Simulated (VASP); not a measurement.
# Hf5Pb (P4/mmm) in VASP: notebook, part 2 of 2

VASP 6.6.1.

### Step 4. Single point, PBEsol

This run uses another cell than the first one, of 22.85 Å³/atom, 1.053 times its volume.

File INCAR:

```
SYSTEM = Hf5Pb
PREC = Accurate
ENCUT = 520
EDIFF = 1E-7
ISMEAR = 0
SIGMA = 0.1
LREAL = .False.
LASPH = .True.
NELM = 100
ALGO = Normal
ISIF = 2
LWAVE = .False.
LCHARG = .False.
GGA = PS
NBANDS = 41
```

File KPOINTS:

```
regular mesh
0
Gamma
  7 7 2
  0 0 0
```

File POSCAR:

```
Hf5Pb
1.0
    3.1866363800      0.0000000000      0.0000000000
    0.0000000000      3.1866363800      0.0000000000
    0.0000000000      0.0000000000     13.4984895500
Hf Pb
5 1
Direct
    0.5000000000      0.5000000000      0.3344822800
    0.5000000000      0.5000000000      0.6655177200
    0.0000000000      0.0000000000      0.1759868000
    0.0000000000      0.0000000000      0.8240132000
    0.0000000000      0.0000000000      0.5000000000
    0.5000000000      0.5000000000      0.0000000000
```

Potentials or basis: VASP PAW PBE potentials, release 64 (Hf_pv, Pb_d).

Command:

```console
$ cat potpaw_PBE.64/Hf_pv/POTCAR potpaw_PBE.64/Pb_d/POTCAR > POTCAR
$ mpirun -np 1 vasp_std > vasp.out
```

OUTCAR:

```text
SYSTEM = Hf5Pb
   PREC = Accurate
   ENCUT = 520
   EDIFF = 1E-7
   ISMEAR = 0
   LREAL = .False.
   LASPH = .True.
   NELM = 100
   ISIF = 2
   GGA = PS

 ion  position               nearest neighbor table
   1  0.500  0.500  0.334-   3 3.11   3 3.11   3 3.11   3 3.11   5 3.17   5 3.17   5 3.17   5 3.17

   2  0.500  0.500  0.666-   4 3.11   4 3.11   4 3.11   4 3.11   5 3.17   5 3.17   5 3.17   5 3.17

   3  0.000  0.000  0.176-   1 3.11   1 3.11   1 3.11   1 3.11   6 3.27   6 3.27   6 3.27   6 3.27

[... 1087 lines left out ...]
  -------------------------------------------------------------------------------------
  Total       -2.9828694     -2.9828694     -1.9918651      0.0000000      0.0000000      0.0000000
  in kB      -34.8653978    -34.8653978    -23.2820018      0.0000000      0.0000000      0.0000000
  external PRESSURE =     -31.0042658 kB  Pullay stress =       0.0000000 kB

 VOLUME and BASIS-vectors are now :
 -----------------------------------------------------------------------------
  energy-cutoff  :      520.00
  volume of cell :      137.07
      direct lattice vectors                 reciprocal lattice vectors
     3.186636380  0.000000000  0.000000000     0.313810514  0.000000000  0.000000000
     0.000000000  3.186636380  0.000000000     0.000000000  0.313810514  0.000000000
     0.000000000  0.000000000 13.498489550     0.000000000  0.000000000  0.074082363

 POSITION                                       TOTAL-FORCE (eV/Angst)
 -----------------------------------------------------------------------------------
      1.59332      1.59332      4.51501        -0.000000     -0.000000      0.109278
      1.59332      1.59332      8.98348         0.000000     -0.000000     -0.109278
      0.00000      0.00000      2.37556         0.000000      0.000000      0.201884
      0.00000      0.00000     11.12293         0.000000      0.000000     -0.201884
      0.00000      0.00000      6.74924         0.000000      0.000000      0.000000
      1.59332      1.59332      0.00000         0.000000      0.000000      0.000000
 -----------------------------------------------------------------------------------
    total drift:                                0.000000     -0.000000     -0.000000

  FREE ENERGIE OF THE ION-ELECTRON SYSTEM (eV)
  ---------------------------------------------------
  free  energy   TOTEN  =       -56.3771483058 eV

  energy  without entropy=      -56.3362023631  energy(sigma->0) =      -56.35667533
```

OSZICAR:

```text
N       E                     dE             d eps       ncg     rms          rms(c)
DAV:   1     0.453175752540E+03    0.45318E+03   -0.33365E+04  1640   0.160E+03
DAV:   2    -0.205888687547E+02   -0.47376E+03   -0.45334E+03  1768   0.432E+02
DAV:   3    -0.574423188964E+02   -0.36853E+02   -0.34434E+02  2137   0.985E+01
[... 14 lines left out ...]
DAV:  18    -0.563771582075E+02    0.40685E-05   -0.19564E-05  2151   0.206E-02    0.995E-02
DAV:  19    -0.563771517707E+02    0.64368E-05   -0.10313E-05  2336   0.163E-02    0.563E-02
DAV:  20    -0.563771483445E+02    0.34262E-05   -0.11129E-05  2072   0.166E-02    0.145E-02
DAV:  21    -0.563771483250E+02    0.19477E-07   -0.25904E-06  2288   0.760E-03    0.690E-03
DAV:  22    -0.563771483058E+02    0.19224E-07   -0.19371E-07  1503   0.225E-03
   1 F= -.56377148E+02 E0= -.56356675E+02  d E =-.409459E-01
```

Run time: 100 s. Hardware: 1 thread of Intel Xeon Platinum 8488C (Sapphire Rapids), shared host; peak memory 0.27 GiB.

What came out:

```
Free energy            : -56.3771 eV
Pressure               : -3.1 GPa
Largest force          : 0.202 eV/Å
Band gap on the k mesh : none (metal or under the smearing width)
```

Forces in eV/Å, atoms in the order of the input:
```
Hf   0.000  0.000  0.109
Hf   0.000  0.000 -0.109
Hf   0.000  0.000  0.202
Hf   0.000  0.000 -0.202
Hf   0.000  0.000  0.000
Pb   0.000  0.000  0.000
```

Stress tensor (GPa, compression positive):
```
-3.49  0.00  0.00
 0.00 -3.49  0.00
 0.00  0.00 -2.33
```

Levels at points of the mesh, in eV from the Fermi level:
```tsv
k point	band 27	band 28	band 29	band 30	band 31	band 32	band 33	band 34	band 35	band 36
(0.00, 0.00, 0.00)	-2.05	-1.73	-1.11	-0.87	0.18	1.11	1.47	1.47	1.53	1.54
(0.00, 0.00, 0.50)	-2.06	-1.72	-1.07	-0.88	0.19	1.11	1.31	1.31	1.60	1.62
```

Caveat: the PAW data sets were made with another functional, which shifts forces and pressure a little. The run has no spin-orbit coupling, so splittings on Hf, Pb are missing.

### Step 5. Single point, PBEsol

This run uses another cell than the first one, of 23.42 Å³/atom, 1.079 times its volume.

File INCAR:

```
ALGO = Normal
EDIFF = 1E-7
ENCUT = 520
GGA = PS
ISIF = 2
ISMEAR = 0
LASPH = T
LCHARG = F
LREAL = F
LWAVE = F
NBANDS = 41
NELM = 100
PREC = Accurate
SIGMA = 0.1
```

File KPOINTS:

```
k-points
0
Gamma
  7 7 2
```

Edit POSCAR of step 4 so:

```diff
@@ -2,5 +2,5 @@
 1.0
-    3.1866363800      0.0000000000      0.0000000000
-    0.0000000000      3.1866363800      0.0000000000
-    0.0000000000      0.0000000000     13.4984895500
+    3.2129734122      0.0000000000      0.0000000000
+    0.0000000000      3.2129734122      0.0000000000
+    0.0000000000      0.0000000000     13.6100523741
 Hf Pb
```

Potentials or basis: VASP PAW PBE potentials, release 64 (Hf_pv, Pb_d).

Command:

```console
$ cat potpaw_PBE.64/Hf_pv/POTCAR potpaw_PBE.64/Pb_d/POTCAR > POTCAR
$ mpirun -np 1 vasp_std > vasp.out
```

OUTCAR:

```text
EDIFF = 1E-7
   ENCUT = 520
   GGA = PS
   ISIF = 2
   ISMEAR = 0
   LASPH = T
   LREAL = F
   NELM = 100
   PREC = Accurate

 ion  position               nearest neighbor table
   1  0.500  0.500  0.334-   3 3.13   3 3.13   3 3.13   3 3.13   5 3.20   5 3.20   5 3.20   5 3.20

   2  0.500  0.500  0.666-   4 3.13   4 3.13   4 3.13   4 3.13   5 3.20   5 3.20   5 3.20   5 3.20

   3  0.000  0.000  0.176-   1 3.13   1 3.13   1 3.13   1 3.13   6 3.30   6 3.30   6 3.30   6 3.30

   4  0.000  0.000  0.824-   2 3.13   2 3.13   2 3.13   2 3.13   6 3.30   6 3.30   6 3.30   6 3.30

   5  0.000  0.000  0.500-   1 3.20   2 3.20   1 3.20   2 3.20   1 3.20   2 3.20   1 3.20   2 3.20

   6  0.500  0.500  0.000-   3 3.30   4 3.30   3 3.30   4 3.30   3 3.30   4 3.30   3 3.30   4 3.30

  LATTYP: Found a simple tetragonal cell.
 ALAT       =     3.2129734122
 C/A-ratio  =     4.2359679425

  Lattice vectors:

 A1 = (   3.2129734122,   0.0000000000,   0.0000000000)
 A2 = (   0.0000000000,   3.2129734122,   0.0000000000)
 A3 = (   0.0000000000,   0.0000000000,  13.6100523741)
[... 179 lines left out ...]

 E-fermi :   5.4064     XC(G=0): -11.2547

 val. band max:        5.4054410247   @ k =   0.2857   0.1429   0.0000
 cond. band min:       5.4098039859   @ k =   0.1429   0.0000   0.5000
 fundamental gap:      0.0043629612
 Fermi energy:         5.4063521702

 k-point     1 :       0.0000    0.0000    0.0000
  band No.  band energies     occupation
      1     -25.6013      2.00000
      2     -25.5978      2.00000
      3     -25.2629      2.00000
      4     -25.2629      2.00000
      5     -25.2625      2.00000
      6     -25.2625      2.00000
[... 869 lines left out ...]
     40       7.8147      0.00000
     41       9.2150      0.00000

------------------------ aborting loop because EDIFF is reached ----------------------------------------

  FORCE on cell =-STRESS in cart. coord.  units (eV):
  Direction    XX          YY          ZZ          XY          YZ          ZX
  --------------------------------------------------------------------------------------
  -------------------------------------------------------------------------------------
  Total       -5.0123454     -5.0123454     -4.0738197      0.0000000      0.0000000      0.0000000
  in kB      -57.1580644    -57.1580644    -46.4556270      0.0000000      0.0000000      0.0000000
  external PRESSURE =     -53.5905852 kB  Pullay stress =       0.0000000 kB

 VOLUME and BASIS-vectors are now :
 -----------------------------------------------------------------------------
  energy-cutoff  :      520.00
  volume of cell :      140.50
      direct lattice vectors                 reciprocal lattice vectors
     3.212973412  0.000000000  0.000000000     0.311238181  0.000000000  0.000000000
     0.000000000  3.212973412  0.000000000     0.000000000  0.311238181  0.000000000
     0.000000000  0.000000000 13.610052374     0.000000000  0.000000000  0.073475103

 POSITION                                       TOTAL-FORCE (eV/Angst)
 -----------------------------------------------------------------------------------
      1.60649      1.60649      4.55232        -0.000000      0.000000      0.057439
      1.60649      1.60649      9.05773         0.000000      0.000000     -0.057439
      0.00000      0.00000      2.39519        -0.000000     -0.000000      0.290044
      0.00000      0.00000     11.21486        -0.000000     -0.000000     -0.290044
      0.00000      0.00000      6.80503        -0.000000     -0.000000      0.000000
      1.60649      1.60649      0.00000        -0.000000     -0.000000      0.000000
 -----------------------------------------------------------------------------------
    total drift:                                0.000000     -0.000000     -0.000000

  FREE ENERGIE OF THE ION-ELECTRON SYSTEM (eV)
  ---------------------------------------------------
  free  energy   TOTEN  =       -56.2870323115 eV

  energy  without entropy=      -56.2476212364  energy(sigma->0) =      -56.26732677
```

Run time: 1.9 min. Hardware: 1 thread of Intel Xeon Platinum 8488C (Sapphire Rapids), shared host; peak memory 0.3 GiB.

Results:

```yaml
Free_energy: -56.2870 eV
Pressure: -5.4 GPa
Largest_force: 0.290 eV/Å
Band_gap_on_the_k_mesh: none (metal or under the smearing width)
```

Forces on the atoms (eV/Å):
```
Hf   0.000  0.000  0.057
Hf   0.000  0.000 -0.057
Hf   0.000  0.000  0.290
Hf   0.000  0.000 -0.290
Hf   0.000  0.000  0.000
Pb   0.000  0.000  0.000
```

Stress tensor (GPa, compression positive):
```
-5.72  0.00  0.00
 0.00 -5.72  0.00
 0.00  0.00 -4.65
```

Caveat: the PAW data sets were made with another functional, which shifts forces and pressure a little.

### Step 6. Single point, PBEsol

This run uses another cell than the first one, of 23.99 Å³/atom, 1.105 times its volume.

File INCAR:

```
SYSTEM = Hf5Pb
PREC = Accurate
ENCUT = 520
EDIFF = 1E-7
ISMEAR = 0
SIGMA = 0.1
LREAL = .FALSE.
LASPH = .TRUE.
NELM = 100
ALGO = Normal
ISIF = 2
LWAVE = .FALSE.
LCHARG = .FALSE.
GGA = PS
NBANDS = 41
```

File KPOINTS:

```
Automatic mesh
0
G
  7 7 2
  0 0 0
```

Edit POSCAR of step 5 so:

```diff
@@ -2,5 +2,5 @@
 1.0
-    3.2129734122      0.0000000000      0.0000000000
-    0.0000000000      3.2129734122      0.0000000000
-    0.0000000000      0.0000000000     13.6100523741
+    3.2388856071      0.0000000000      0.0000000000
+    0.0000000000      3.2388856071      0.0000000000
+    0.0000000000      0.0000000000     13.7198156011
 Hf Pb
```

Potentials or basis: VASP PAW PBE potentials, release 64 (Hf_pv, Pb_d).

Command:

```console
$ cat potpaw_PBE.64/Hf_pv/POTCAR potpaw_PBE.64/Pb_d/POTCAR > POTCAR
$ mpirun -np 1 vasp_std > vasp.out
```

It took 2.1 min on 1 thread of Intel Xeon Platinum 8488C (Sapphire Rapids), shared host; peak memory 0.27 GiB.

Results (log left out):

* Free energy: -56.1513 eV
* Pressure: -7.4 GPa
* Largest force: 0.371 eV/Å
* Band gap on the k mesh: none (metal or under the smearing width)

Forces on the atoms (eV/Å):
```
Hf   0.000  0.000  0.014
Hf   0.000  0.000 -0.014
Hf   0.000  0.000  0.371
Hf   0.000  0.000 -0.371
Hf   0.000  0.000  0.000
Pb   0.000  0.000  0.000
```

Stress tensor (GPa, compression positive):
```
-7.70  0.00  0.00
 0.00 -7.70  0.00
 0.00  0.00 -6.70
```

Levels at points of the mesh, in eV from the Fermi level:
| k point | band 29 | band 30 | band 31 | band 32 | band 33 | band 34 |
| --- | --- | --- | --- | --- | --- | --- |
| (0.00, 0.00, 0.00) | -1.04 | -0.77 | 0.22 | 1.10 | 1.43 | 1.43 |
| (0.00, 0.00, 0.50) | -1.04 | -0.78 | 0.23 | 1.10 | 1.28 | 1.28 |

Caveat: the PAW data sets were made with another functional, which shifts forces and pressure a little.

### Step 7. Summary

| cell | gap on the mesh (eV) | pressure (GPa) | largest force (eV/Å) |
| --- | --- | --- | --- |
| P4/mmm, 21.7 Å³/atom | none | 2.3 | 0.24 |
| P4/mmm, 22.27 Å³/atom | none | -0.6 | 0.17 |
| P4/mmm, 22.85 Å³/atom | none | -3.1 | 0.20 |
| P4/mmm, 23.42 Å³/atom | none | -5.4 | 0.29 |
| P4/mmm, 23.99 Å³/atom | none | -7.4 | 0.37 |

Alike in all rows: task single point; level PBEsol; potentials or basis VASP PAW PBE potentials, release 64 (Hf_pv, Pb_d); no spin polarisation; k mesh 7 × 7 × 2; cutoff (eV) 520; smearing gaussian 0.1 eV.

Every run on the cell as given and a fine mesh finds a metal.

Caveats: the PAW data sets were made with another functional, which shifts forces and pressure a little.

Total energies depend on the potentials used, so only differences within one code and one set of settings carry meaning.
